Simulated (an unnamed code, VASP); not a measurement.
## Cross-check of GaGeTe between VASP and the unnamed code

One calculation is typed for both programs; each brings its own data sets. How far apart do they land? The cell is taken from a series of runs on this material, whose earlier steps may have relaxed, scaled, displaced or heated it; both programs get it as it stands.

Calculated with the unnamed code; plane waves, with VASP 6.6.1 beside it; HSE06.

## 1. The structure

The cell holds 6 atoms: 2 Te, 2 Ga and 2 Ge. Cell: a = 4.072 Å, b = 4.072 Å, c = 39.700 Å, α = 90.0°, β = 90.0°, γ = 120.0°. It derives from GaGeTe. Vacuum lies along c.

Structure file:

```cif
data_structure
_symmetry_space_group_name_H-M 'P 1'
_symmetry_Int_Tables_number 1
_cell_length_a 4.0721
_cell_length_b 4.0721
_cell_length_c 39.7000
_cell_angle_alpha 90.000
_cell_angle_beta 90.000
_cell_angle_gamma 120.000
_cell_volume 570.11
loop_
_atom_site_label
_atom_site_type_symbol
_atom_site_fract_x
_atom_site_fract_y
_atom_site_fract_z
_atom_site_occupancy
Te1 Te 0.88636 0.77273 0.39624 1
Te2 Te 0.88636 0.77273 0.60376 1
Ga3 Ga 0.21970 0.43940 0.42835 1
Ga4 Ga 0.55303 0.10606 0.57165 1
Ge5 Ge 0.21970 0.43940 0.48988 1
Ge6 Ge 0.55303 0.10606 0.51012 1
```

## 2. The unnamed code: single point, HSE06

The unnamed code runs on its PAW soft_1 files.

A single point takes one fixed geometry, so differences don't come from the geometry; what else differs is listed under the comparison.

File input.yaml:

```yaml
crystal:
  lattice:
    - [4.0721207881, 0.0, 0.0]
    - [-2.0360603941, 3.5265600498, 0.0]
    - [0.0, 0.0, 39.7]
  atoms:
    - { symbol: Te, position: [0.8863649167, 0.7727298333, 0.396238935] }
    - { symbol: Ga, position: [0.21969825, 0.4393965, 0.4283536047] }
    - { symbol: Ge, position: [0.21969825, 0.4393965, 0.4898808998] }
    - { symbol: Ge, position: [0.5530315833, 0.1060631667, 0.5101191002] }
    - { symbol: Ga, position: [0.5530315833, 0.1060631667, 0.5716463953] }
    - { symbol: Te, position: [0.8863649167, 0.7727298333, 0.603761065] }
  periodic: [true, true, false]
kpoints:
  mp_grid: { grid: [3, 3, 1] }
  band_path:
    path:
      - [0.0, 0.0, 0.0]
      - [0.5, 0.0, 0.0]
      - [0.3333333333, 0.3333333333, 0.0]
      - [0.1, 0.0, 0.0]
    npoints: 1
hamiltonian:
  xc: hse06
  pseudopotentials: { kind: paw, paw: { folder: soft_1 } }
scf:
  occupations: { method: fixed }
  n_extra_bands: 6
  convergence: { dr2_threshold: 1.0e-10 }
output:
  eigenvalues: true
```

Launch:

```bash
dft run input.yaml --threads 4 --pin off --max-ram 17510MiB --backend cpu --events-out ev --progress --plain --runs-dir out
```

Numbers of over 12 decimals in the logs are rounded to 6 here.

Log:

```text
scf.n_extra_bands = 6 over 43 filled bands (N_el = 86.0): the run solves 49 bands
Engine: dft, aarch64-unknown-linux-gnu
Pseudopotentials: kind: paw
Pseudopotential: Te, paw, valence charge 16, recommended cutoff 420 eV (normal), soft_1/Te.paw
Pseudopotential: Ga, paw, valence charge 13, recommended cutoff 420 eV (normal), soft_1/Ga.paw
Pseudopotential: Ge, paw, valence charge 14, recommended cutoff 420 eV (normal), soft_1/Ge.paw
Functional definition: HSE06
  parameter a = 0.25
  parameter omega = 0.11/bohr
  exchange = pbe_x - a*pbe_x_sr(omega) + a*exact_x_sr(omega)
  correlation = pbe_c
davidson cushion auto → on  (no smearing: the cushion is to keep the highest requested band from converging to the state above it; pin scf.eigensolver.cushion to override)
Crystal: 6 atoms, lattice volume = 570.115 Å³
Basis set: ecut = 420 eV, 11125 PW (Γ)
Bands: 49, of which v1, the nominal top of the filled ones, is band 43 counted from 1 (42 counted from 0)
Symmetry: 12 space group operations
Space group: P-3m1 (ITA 164), of the structure as read, at distance tolerance 8.3e-5 Å
k-points: 3 of 9
Non-local potential: Te, projectors of the file, l = 0: 2, l = 1: 2, l = 2: 2, l = 3: 1
Non-local potential: Ga, projectors of the file, l = 0: 2, l = 1: 2, l = 2: 3, l = 3: 1
Non-local potential: Ge, projectors of the file, l = 0: 2, l = 1: 2, l = 2: 3, l = 3: 1
PAW form: soft (Blöchl's): semilocal exchange-correlation on the pseudo side does not see the compensation charge
PAW frozen core: Te, regenerated for the run's functional, and the local potential with it (the file was generated under x = pbe(κ = 0.804, μ = 0.219515), c = pbe(β = 0.066725))
PAW frozen core: Ga, regenerated for the run's functional, and the local potential with it (the file was generated under x = pbe(κ = 0.804, μ = 0.219515), c = pbe(β = 0.066725))
PAW frozen core: Ge, regenerated for the run's functional, and the local potential with it (the file was generated under x = pbe(κ = 0.804, μ = 0.219515), c = pbe(β = 0.066725))
PAW one-centre angular grid: Te, 590 points (default); XC on 64 Gauss nodes
PAW one-centre angular grid: Ga, 590 points (default); XC on 64 Gauss nodes
PAW one-centre angular grid: Ge, 590 points (default); XC on 64 Gauss nodes
Initial density: superposition of atomic densities (neutral atoms: chi_scale 0, normalization atom)
Initial wavefunctions: pseudopotential atomic-orbital guess
Functional: x = pbe(κ = 0.804, μ = 0.219515), c = pbe(β = 0.066725), warm-up for x = pbe(κ = 0.804, μ = 0.219515) + 0.25 (exact − pbe) at short range (hse, ω = 0.207870 Å⁻¹), c = pbe(β = 0.066725); HSE06 as pw.x's `hse` composes it (authors' and Libxc's form: `xc: wpbeh`)
iter 1 solved again at ethr=2.03e-3 eV; its pass at ethr=1.00e-1 eV (dr2=1.74e0 eV) is discarded
SCF iter   1: F=—  HF=-30116.981591 eV  |F-HF|=—  |Δ(HF+E_count)|=         —  Δρ=1.68e-2  dr2=1.91e0  ethr=2.03e-3  ⟨swp⟩=5.7  Hψ=828  notcnv=0
preconditioner: auto → none  [insulator: Δε(μ)=0.524 eV  Ē_g=11.698 eV  n_scr=90 (ndim 8)  ℏωp=10.5 eV  f_vac=0.693]
SCF iter   2: F=—  HF=-30117.159405 eV  |F-HF|=—  |Δ(HF+E_count)|=   1.78e-1  Δρ=9.48e-3  dr2=3.15e0  ethr=2.03e-3  ⟨swp⟩=6.0  Hψ=388  notcnv=0
SCF iter   3: F=—  HF=-30117.021716 eV  |F-HF|=—  |Δ(HF+E_count)|=   1.38e-1  Δρ=8.33e-3  dr2=2.24e0  ethr=2.03e-3  ⟨swp⟩=4.7  Hψ=375  notcnv=0
SCF iter   4: F=—  HF=-30116.773619 eV  |F-HF|=—  |Δ(HF+E_count)|=   2.48e-1  Δρ=3.85e-3  dr2=1.97e-1  ethr=2.03e-3  ⟨swp⟩=3.3  Hψ=334  notcnv=0
iter 5 solved again at ethr=8.08e-6 eV; its pass at ethr=2.29e-4 eV (dr2=6.95e-3 eV) is discarded
SCF iter   5: F=—  HF=-30116.760324 eV  |F-HF|=—  |Δ(HF+E_count)|=   1.33e-2  Δρ=1.23e-3  dr2=6.58e-3  ethr=8.08e-6  ⟨swp⟩=4.0  Hψ=785  notcnv=0
SCF iter   6: F=—  HF=-30116.761288 eV  |F-HF|=—  |Δ(HF+E_count)|=   9.64e-4  Δρ=2.86e-4  dr2=1.16e-3  ethr=7.65e-6  ⟨swp⟩=3.0  Hψ=358  notcnv=0
SCF iter   7: F=—  HF=-30116.760964 eV  |F-HF|=—  |Δ(HF+E_count)|=   3.24e-4  Δρ=1.03e-4  dr2=2.08e-4  ethr=1.34e-6  ⟨swp⟩=4.0  Hψ=385  notcnv=0
SCF iter   8: F=-30116.760926 eV  HF=-30116.760931 eV  |F-HF|=5.02e-6  |Δ(HF+E_count)|=   3.32e-5  Δρ=3.16e-5  dr2=7.23e-6  ethr=2.42e-7  ⟨swp⟩=4.3  Hψ=451  notcnv=0
SCF 1 stopped early in 8 iterations: F = -30116.760926 eV  dr2 = 7.23e-6
  greatest PAW one-centre occupation: 0.998 electrons in one spin orbital (limit 2), on the Ge atom at site 3 (counted from 0), in its partial waves of l = 2
Initial density: handed on by an earlier stage of this run
Initial wavefunctions: those handed on with the density
Functional: x = pbe(κ = 0.804, μ = 0.219515) + 0.25 (exact − pbe) at short range (hse, ω = 0.207870 Å⁻¹), c = pbe(β = 0.066725); HSE06 as pw.x's `hse` composes it (authors' and Libxc's form: `xc: wpbeh`)
Exchange kernel: α = 0.2500, screened, ω = 0.2079 Å⁻¹, Wigner–Seitz truncation, v(0) = 993.1426 eV·Å³, q-mesh 3×3×1, nearest image of the exchange supercell L = 12.22 Å, pair-density grid 24×24×270, without the augmentation charges, whose exchange is taken in its separable form by FFT convolution over the k-point mesh (the finest that the files' search goes to), smooth part of the exact exchange by density-matrix convolution
Frozen-core exchange: fock
[...]
preconditioner: auto → none  [insulator: Δε(μ)=1.625 eV  Ē_g=14.260 eV  n_scr=90 (ndim 8)  ℏωp=10.5 eV  f_vac=0.698]
[...]
SCF 2 stopped early in 6 iterations: F = -30128.558420 eV  dr2 = 6.93e-6
hybrid outer 1: dexx = +3.282e-2 eV, tail = 1.90e-4 eV
Exchange kernel: α = 0.2500, screened, ω = 0.2079 Å⁻¹, Wigner–Seitz truncation, v(0) = 993.1426 eV·Å³, q-mesh 3×3×1, nearest image of the exchange supercell L = 12.22 Å, pair-density grid 24×24×270, without the augmentation charges, whose exchange is taken in its separable form by FFT convolution over the k-point mesh (the finest that the files' search goes to), smooth part of the exact exchange by density-matrix convolution
Frozen-core exchange: fock
SCF iter   1: F=—  HF=-30128.558276 eV  |F-HF|=—  |Δ(HF+E_count)|=         —  Δρ=3.62e-5  dr2=1.17e-5  ethr=1.11e-6  ⟨swp⟩=3.3  Hψ=344  notcnv=0
preconditioner: auto → none  [insulator: Δε(μ)=1.670 eV  Ē_g=14.139 eV  n_scr=90 (ndim 8)  ℏωp=10.5 eV  f_vac=0.698]
iter 2 solved again at ethr=1.06e-9 eV; its pass at ethr=1.17e-8 eV (dr2=9.09e-7 eV) is discarded
SCF iter   2: F=—  HF=-30128.558280 eV  |F-HF|=—  |Δ(HF+E_count)|=   3.39e-6  Δρ=1.37e-5  dr2=1.51e-6  ethr=1.06e-9  ⟨swp⟩=2.7  Hψ=835  notcnv=0
SCF iter   3: F=—  HF=-30128.558284 eV  |F-HF|=—  |Δ(HF+E_count)|=   3.84e-6  Δρ=5.03e-6  dr2=3.61e-7  ethr=1.06e-9  ⟨swp⟩=5.0  Hψ=514  notcnv=0
SCF iter   4: F=—  HF=-30128.558284 eV  |F-HF|=—  |Δ(HF+E_count)|=   1.12e-7  Δρ=1.84e-6  dr2=2.34e-8  ethr=3.58e-10  ⟨swp⟩=4.0  Hψ=378  notcnv=0
SCF iter   5: F=—  HF=-30128.558284 eV  |F-HF|=—  |Δ(HF+E_count)|=   1.01e-7  Δρ=1.04e-6  dr2=1.35e-8  ethr=1.32e-11  ⟨swp⟩=6.0  Hψ=548  notcnv=0
SCF iter   6: F=—  HF=-30128.558284 eV  |F-HF|=—  |Δ(HF+E_count)|=   3.34e-9  Δρ=5.71e-7  dr2=2.26e-9  ethr=1.32e-11  ⟨swp⟩=4.0  Hψ=401  notcnv=0
SCF iter   7: F=—  HF=-30128.558284 eV  |F-HF|=—  |Δ(HF+E_count)|=   6.93e-9  Δρ=2.76e-7  dr2=4.49e-10  ethr=1.80e-12  ⟨swp⟩=5.7  Hψ=521  notcnv=0
SCF iter   8: F=—  HF=-30128.558284 eV  |F-HF|=—  |Δ(HF+E_count)|=  4.04e-10  Δρ=8.12e-8  dr2=1.21e-10  ethr=1.08e-12 (applied; sched 1.00e-12)  ⟨swp⟩=2.7  Hψ=327  notcnv=0
SCF iter   9: F=-30128.558284 eV  HF=-30128.558284 eV  |F-HF|=2.91e-11  |Δ(HF+E_count)|=  4.84e-10  Δρ=5.72e-8  dr2=3.87e-11  ethr=1.21e-12 (applied; sched 1.00e-12)  ⟨swp⟩=6.0  Hψ=368  notcnv=0
SCF 3 converged in 9 iterations: F = -30128.558284 eV  dr2 = 3.87e-11
hybrid outer 2: dexx = +4.746e-6 eV, tail = 1.27e-7 eV, Δε = 4.58e-3 eV (about 1.62e-4 eV left of the loop's levels)
the search or the solves at the SCF's close seem to have found levels that the self-consistency loop had missed (the run counts 1). By its estimate they hold under 1e-12 electrons; where the run keeps them, the occupations were computed again with them
NSCF: frozen V_eff on 4 k-points
hybrid SCF converged: 2 outer / 15 inner (+8 warm-up), last move |dexx| = 4.75e-6 eV, tail = 1.27e-7 eV
Stability not checked: this state was not tested for a lower state beside it, because the functional holds exact exchange (a hybrid, or Hartree-Fock), whose exchange loop this test does not read (fock_operator; see scf.lower_state_search)
Free energy (F): -30128.558283 eV
Frozen-core exchange: fock
Harris-Foulkes:  -30128.558283 eV  (|F-HF|=2.91e-11)
Internal energy: -30128.558283 eV  (E = F + TS)
E sigma→0 (E₀):  -30128.558283 eV
Fermi energy:    -5.392069 eV
--- Per-component energies (eV) ---
  E_band       = -2262.050204
  E_kinetic    = 748.852478
  E_local      = -312385.726860  (includes V_loc(G=0)·N_el)
  E_nonlocal   = 379.430429
  E_hartree    = 155930.014729
  E_xc         = -412.662892
  E_vxc        = -355.601084  (∫ρ·V_xc dr)
  E_exx        = -295.492253  (= α·E_x^exact, valence–valence)
  E_paw        = -17174.948978  (= ΣΔE_a)
  E_vpaw       = -1918.050188  (= ΣTr[D̂ρ^β])
  E_aug_tail   = -0.000193  (compensation charges beyond the density's cutoff)
  E_ewald      = 143082.842888
  E_core_change = -0.867631  (= ΣΔE_core)
  E_smearing   = -0.000000  (= −TS)
  E_closure    = 0.000000  (closes the sum)
  Σ components = -30128.558283   (vs F -30128.558283, Δ=-2.18e-11)
--- Band table (eV) ---
  k-point 0: bands = [... 39 lower, -6.0451, -5.5110, -5.5110, -5.3921, -3.7205, -3.0739, -2.4569, -1.4284, ... 2 higher]
  k-point 1: bands = [... 39 lower, -7.2623, -7.1833, -6.6111, -6.2081, -3.2918, -2.8244, -2.3582, -1.9579, ... 2 higher]
  k-point 2: bands = [... 39 lower, -7.5423, -7.5423, -7.4804, -7.1427, -2.5944, -2.5944, -1.3648, -0.8771, ... 2 higher]
  the weakly bound empty levels are not read free of the cell's end (exact_exchange)
```

It took 2.2 min on 4 threads of Arm Neoverse V1, shared host; peak memory 4.9 GiB.

Reading the cycles: dr2 is the Hartree energy of the density residual (eV), the measure of convergence; HF is the Harris–Foulkes estimate of the energy, which meets the free energy F at convergence.

## 3. VASP: single point, HSE06

The same cell, functional and mesh now go to VASP, with its own data sets.

Lines of VASP's logs that name or quote its potential files are left out.

The run reads the wave functions of an earlier VASP run, which isn't shown here.

File INCAR:

```
SYSTEM = GaGeTe
PREC = Accurate
ENCUT = 410
EDIFF = 1E-06
NELM = 100
ISMEAR = 0
SIGMA = 0.01
LREAL = .FALSE.
ALGO = Normal
LHFCALC = .TRUE.
AEXX = 0.25
GGA = PE
HFSCREEN = 0.208
LASPH = .TRUE.
NBANDS = 40
PRECFOCK = Fast
LORBIT = 11
LWAVE = .FALSE.
LCHARG = .FALSE.
ISIF = 2
LDIPOL = .TRUE.
IDIPOL = 3
DIPOL = 0.5 0.5 0.5
LVHAR = .TRUE.
```

File POSCAR:

```
GaGeTe
1.0
    4.0721207881      0.0000000000      0.0000000000
   -2.0360603941      3.5265600498      0.0000000000
    0.0000000000      0.0000000000     39.7000000000
Te Ga Ge
2 2 2
Direct
    0.8863649167      0.7727298333      0.3962389350
    0.8863649167      0.7727298333      0.6037610650
    0.2196982500      0.4393965000      0.4283536047
    0.5530315833      0.1060631667      0.5716463953
    0.2196982500      0.4393965000      0.4898808998
    0.5530315833      0.1060631667      0.5101191002
```

File KPOINTS:

```
Automatic mesh
0
Gamma
3 3 1
0 0 0
```

Potentials, in the order of the species: Te, Ga_d and Ge_d (PBE family, release 64).

Launch:

```bash
export OMP_NUM_THREADS=4
mpirun -np 1 vasp_std
```

Log:

```text
[banner, memory and clock lines left out]
running    1 mpi-ranks, on    1 nodes
 distrk:  each k-point on    1 cores,    1 groups
 distr:  one band on    1 cores,    1 groups
 Offloading initialized ...    1 GPUs detected
 POSCAR found type information on POSCAR TeGaGe
 POSCAR found :  3 types and       6 ions
 LDA part: xc-table for (Slater+PW92), standard interpolation
 found WAVECAR, reading the header
 POSCAR, INCAR and KPOINTS ok, starting setup
 FFT: planning ... GRIDC
 FFT: planning ... GRID_SOFT
 FFT: planning ... GRID
 reading WAVECAR
 the WAVECAR file was read successfully
 initial charge from wavefunction
 entering main loop
       N       E                     dE             d eps       ncg     rms          rms(c)
DAV:   1    -0.263345474971E+02   -0.26335E+02   -0.38709E+00   328   0.212E+01    0.148E+01
DAV:   2    -0.263410129128E+02   -0.64654E-02   -0.25756E-01   296   0.447E+00    0.969E+00
DAV:   3    -0.263351823590E+02    0.58306E-02   -0.31738E-02   328   0.173E+00    0.617E+00
DAV:   4    -0.263340232545E+02    0.11591E-02   -0.43656E-03   320   0.561E-01    0.381E+00
DAV:   5    -0.263337620762E+02    0.26118E-03   -0.68175E-04   312   0.170E-01    0.233E+00
DAV:   6    -0.263336646471E+02    0.97429E-04   -0.89453E-05   320   0.678E-02    0.141E+00
DAV:   7    -0.263336322075E+02    0.32440E-04   -0.24581E-05   280   0.308E-02    0.845E-01
DAV:   8    -0.263336276549E+02    0.45526E-05   -0.10499E-05   240   0.145E-02    0.509E-01
DAV:   9    -0.263336324538E+02   -0.47989E-05   -0.31538E-06   240   0.960E-03    0.308E-01
DAV:  10    -0.263336389983E+02   -0.65445E-05   -0.11725E-06   192   0.685E-03    0.186E-01
DAV:  11    -0.263336459944E+02   -0.69961E-05   -0.83424E-07   192   0.577E-03    0.112E-01
DAV:  12    -0.263336522420E+02   -0.62476E-05   -0.57017E-07   192   0.465E-03    0.681E-02
DAV:  13    -0.263336580094E+02   -0.57674E-05   -0.42792E-07   176   0.379E-03    0.417E-02
DAV:  14    -0.263336628852E+02   -0.48758E-05   -0.29833E-07   184   0.296E-03    0.257E-02
[...]
DAV:  19    -0.263336793749E+02   -0.24022E-05   -0.95197E-08   184   0.102E-03    0.359E-03
DAV:  20    -0.263336814846E+02   -0.21097E-05   -0.83370E-08   184   0.882E-04    0.276E-03
DAV:  21    -0.263336832542E+02   -0.17697E-05   -0.71594E-08   176   0.769E-04    0.224E-03
DAV:  22    -0.263336849379E+02   -0.16837E-05   -0.65828E-08   184   0.681E-04    0.189E-03
DAV:  23    -0.263336862305E+02   -0.12926E-05   -0.51396E-08   168   0.602E-04    0.165E-03
DAV:  24    -0.263336875082E+02   -0.12777E-05   -0.51081E-08   184   0.553E-04    0.151E-03
DAV:  25    -0.263336885327E+02   -0.10245E-05   -0.41756E-08   176   0.495E-04    0.137E-03
DAV:  26    -0.263336894148E+02   -0.88210E-06   -0.34245E-08   168   0.420E-04
   1 F= -.26333689E+02 E0= -.26333689E+02  d E =-.269267E-18
```

(Part 1 of 2 ends here.)

[Lines on the potential files, build, host, timing and source positions are cut from VASP's logs without a mark.]

[Logs are printed without paths, hosts, clocks, repeated set-up lines and the standing remarks that a program may print on its own settings, such as how far it seeks lower states.]

[Hosts, paths, dates, database ids (printed as entryN), source tags and the programs' standing remarks are cut or masked in the printed files.]

[VASP runs that did not converge can be left out without a line of their own.]
